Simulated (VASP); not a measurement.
# Si31W (a cell with a defect) in VASP: notebook, part 2 of 2

VASP 6.6.1. Earlier steps stand in the parts before.

## Step 3: Single point, r2SCAN, collinear spin

POSCAR

```
Si31W
1.0
   -5.4697269702      5.4697269702      5.4697269702
    5.4697269702     -5.4697269702      5.4697269702
    5.4697269702      5.4697269702     -5.4697269702
Si W
31 1
Direct
    0.0005935107      0.0022897587      0.2525737492
   -0.0016559833      0.2502759049     -0.0013321979
    0.0024014177      0.5015150643      0.7514564027
    0.0001643773      0.7531085303      0.5012660957
    0.2521273699      0.0022566506      0.0008505399
    0.2492829190      0.2498855894      0.7488672635
    0.2414807092      0.5014541227      0.4980600310
    0.2495852704      0.7527821842      0.2499208311
    0.4997770120      0.0007320650      0.7517169483
    0.5029334684      0.2452646458      0.5032207790
    0.4978550284      0.5014802190      0.2419345686
    0.5009429099      0.7531200750      0.0005110291
    0.7513591737      0.0007179420      0.5000887828
    0.7485057207      0.2498661300      0.2496028167
    0.7510998408      0.5014763585      0.0026548471
    0.7590787211      0.7577530583      0.7594988089
    0.0003354901      0.0014858138      0.5007159862
   -0.0040138593      0.2482037407      0.2467856891
    0.0003635929      0.5015215998      0.0006834572
    0.0045992584      0.7519290469      0.7517264119
    0.2475779744      0.0010968759      0.2478773623
    0.2465090122      0.2482847164     -0.0036045596
    0.2527459114      0.5015094393      0.7534470868
    0.2492799252      0.7547192228      0.5000634021
    0.5003120597      0.0014733253      0.0006601800
    0.5009201813      0.2510094990      0.7544833643
    0.4997241164      0.7546873033      0.2496081934
    0.7480069416      0.0019574799      0.7483382913
    0.7542149865      0.2510478358      0.5012946082
    0.7531564009      0.5014929593      0.2529971122
    0.7514772845      0.7520067163      0.0050471106
    0.5003137842      0.5014978550      0.5007078881
```

INCAR.step1

```
  PREC = Accurate
  ENCUT = 440
  ISMEAR = -1
  SIGMA = 0.01
  LREAL = Auto
  LASPH = T
  NELM = 200
  ISPIN = 2
  MAGMOM = 0 -0.01 -0.01 0 0 0 -0.01 -0.01 0 -0.01 -0.01 0 0 0 -0.01 -0.01 0 0.01 -0.02 0.01 -0.01 0.01 -0.01 0.01 0 0.01 0.01 -0.01 0.01 -0.01 0.01 0.7
  NUPDOWN = 1.0
  LMAXMIX = 4
  NBANDS = 95
  NELECT = 137.0
  GGA = PE
  ALGO = Normal
  EDIFF = 1E-5
  LWAVE = T
  LCHARG = F
  GGA_COMPAT = F
```

INCAR.step2

```
  PREC = Accurate
  ENCUT = 440
  EDIFF = 1E-6
  ISMEAR = -1
  SIGMA = 0.01
  LREAL = Auto
  LASPH = T
  NELM = 200
  ALGO = Normal
  ISIF = 2
  LWAVE = F
  LCHARG = F
  ISPIN = 2
  MAGMOM = 0 -0.01 -0.01 0 0 0 -0.01 -0.01 0 -0.01 -0.01 0 0 0 -0.01 -0.01 0 0.01 -0.02 0.01 -0.01 0.01 -0.01 0.01 0 0.01 0.01 -0.01 0.01 -0.01 0.01 0.7
  LORBIT = 11
  NUPDOWN = 1.0
  LMAXMIX = 4
  METAGGA = R2SCAN
  LMIXTAU = T
  NBANDS = 95
  NELECT = 137.0
  ISTART = 1
  GGA_COMPAT = F
```

KPOINTS

```
Automatic mesh
0
Gamma
  1 1 1
  0.25 0.25 0.25
```

Potentials or basis: VASP PAW PBE potentials, release 64 (Si, W_sv).

On the command line:

```bash
cat potpaw_PBE.64/Si/POTCAR potpaw_PBE.64/W_sv/POTCAR > POTCAR
cp INCAR.step1 INCAR
mpirun -np 1 vasp_std > vasp.out
cp INCAR.step2 INCAR
mpirun -np 1 vasp_std > vasp.out
```

OUTCAR:

```text
PREC = Accurate
   ENCUT = 440
   EDIFF = 1E-6
   ISMEAR = -1
   LREAL = Auto
   LASPH = T
   NELM = 200
   ISIF = 2
   ISPIN = 2
   LORBIT = 11
   NUPDOWN = 1.0
   METAGGA = R2SCAN
   NELECT = 137.0
   ISTART = 1

 ion  position               nearest neighbor table
   1  0.001  0.002  0.253-  17 2.35  21 2.36  31 2.36  18 2.36
   2  0.998  0.250  0.999-  22 2.36  18 2.36  28 2.37  19 2.37
   3  0.002  0.502  0.751-  20 2.36  29 2.36  23 2.37  19 2.37
   4  0.000  0.753  0.501-  17 2.35  24 2.36  30 2.36  20 2.36
   5  0.252  0.002  0.001-  25 2.35  21 2.36  20 2.36  22 2.36
   6  0.249  0.250  0.749-  17 2.35  23 2.36  22 2.36  26 2.36
[... 24 lines left out ...]
  31  0.751  0.752  0.005-   1 2.36  12 2.36  15 2.36  16 2.37
  32  0.500  0.501  0.501-   7 2.44  16 2.44  10 2.44  11 2.44

  LATTYP: Found a body centered cubic cell.
 ALAT       =    10.9394539404

  Lattice vectors:

 A1 = (  -5.4697269702,   5.4697269702,   5.4697269702)
 A2 = (   5.4697269702,  -5.4697269702,   5.4697269702)
[... 412 lines left out ...]
  in kB      -28.5121913    -27.2199122    -28.5281582     -0.0043395      0.0022871     -0.0019319
  external PRESSURE =     -28.0867539 kB  Pullay stress =       0.0000000 kB

 VOLUME and BASIS-vectors are now :
 -----------------------------------------------------------------------------
  energy-cutoff  :      440.00
  volume of cell :      654.57
      direct lattice vectors                 reciprocal lattice vectors
    -5.469726970  5.469726970  5.469726970     0.000000000  0.091412241  0.091412241
     5.469726970 -5.469726970  5.469726970     0.091412241  0.000000000  0.091412241
     5.469726970  5.469726970 -5.469726970     0.091412241  0.091412241  0.000000000

 POSITION                                       TOTAL-FORCE (eV/Angst)
 -----------------------------------------------------------------------------------
      1.39079      1.37223     -1.36574        -0.002650     -0.009316      0.015349
      1.37071      9.55417      1.36717         0.004764      0.015958      0.002889
      6.84028      1.38025     -1.35398         0.004731     -0.016282     -0.005763
      6.86019     -1.37661      1.37841        -0.002090      0.006511     -0.014445
     -1.36207      1.37138      1.38676         0.013605     -0.009207     -0.001490
      4.09940      4.09280     -1.36578         0.002272      0.009476      0.014918
[... 24 lines left out ...]
      0.03050      0.02471      8.19604        -0.005861     -0.007193     -0.008641
      2.74521      2.73226      2.74090        -0.003666      0.000487     -0.000747
 -----------------------------------------------------------------------------------
    total drift:                                0.014352      0.001468      0.006178

  FREE ENERGIE OF THE ION-ELECTRON SYSTEM (eV)
  ---------------------------------------------------
  free  energy   TOTEN  =      -323.3736172397 eV

  energy  without entropy=     -323.3736131092  energy(sigma->0) =     -323.37361517

 total charge

# of ion       s       p       d       tot
------------------------------------------
    1        0.737   0.957   0.000   1.694
    2        0.737   0.953   0.000   1.689
    3        0.737   0.952   0.000   1.689
    4        0.737   0.957   0.000   1.694
    5        0.737   0.957   0.000   1.694
    6        0.737   0.957   0.000   1.694
[... 24 lines left out ...]
   31        0.739   0.951   0.000   1.689
   32        2.420   6.142   3.441  12.003
--------------------------------------------------
tot         25.352  35.733   3.441  64.525

 magnetization (x)

# of ion       s       p       d       tot
------------------------------------------
    1        0.001  -0.003   0.000  -0.002
    2        0.000  -0.004   0.000  -0.004
    3        0.000  -0.004   0.000  -0.004
    4        0.001  -0.003   0.000  -0.002
    5        0.001  -0.003   0.000  -0.002
    6        0.001  -0.003   0.000  -0.002
[... 24 lines left out ...]
   31        0.003   0.003   0.000   0.006
   32        0.021   0.007   0.798   0.825
--------------------------------------------------
tot          0.036  -0.115   0.798   0.719
```

Run time: 19 min. Hardware: 1 thread of Oxide Virtual Turin-like, shared host; peak memory 1.1 GiB.

What came out:

* Free energy: -323.3736 eV
* Largest force: 0.102 eV/Å
* Net moment: 1.00 μB per cell
* Site moments: Si -0.00, -0.02, +0.01, -0.01 (each value once); W +0.82 μB
* Valence electrons inside the program's atomic spheres: Si 1.69, 1.72, 1.70, 1.68 (each value once); W 12.00

Forces on the atoms (eV/Å):
```
Si  -0.003 -0.009  0.015
Si   0.005  0.016  0.003
Si   0.005 -0.016 -0.006
Si  -0.002  0.007 -0.014
Si   0.014 -0.009 -0.001
Si   0.002  0.009  0.015
Si   0.057 -0.055 -0.057
Si  -0.007  0.017 -0.005
Si  -0.013 -0.007  0.002
Si  -0.056  0.054 -0.058
Si  -0.056 -0.058  0.056
Si  -0.015  0.008 -0.001
Si   0.003 -0.007 -0.014
Si   0.015  0.009  0.001
Si  -0.005 -0.016  0.007
Si   0.055  0.062  0.060
Si   0.002 -0.002  0.002
Si  -0.005  0.007  0.006
Si   0.002 -0.001  0.002
Si  -0.005 -0.007 -0.007
Si   0.001  0.013 -0.001
Si   0.004  0.007 -0.005
Si  -0.002 -0.010  0.000
Si  -0.005  0.005  0.007
Si   0.002 -0.001  0.002
Si   0.006 -0.006  0.006
Si   0.006  0.005 -0.006
Si  -0.003  0.009 -0.002
Si   0.004 -0.007  0.006
Si   0.001 -0.009 -0.002
Si  -0.006 -0.007 -0.009
W   -0.004  0.000 -0.001
```

Caveat: the k points lie up to 0.81 Å⁻¹ apart, too coarse for converged energies, forces and pressures; the cell carries a net charge on a neutralising background, which shifts energy and pressure; the cell is charged against a uniform background, so pressure and absolute levels hang on convention; the PAW data sets were made with another functional, which shifts forces and pressure a little; the total moment is fixed, so each spin has its own Fermi level and the state may be an excited one.
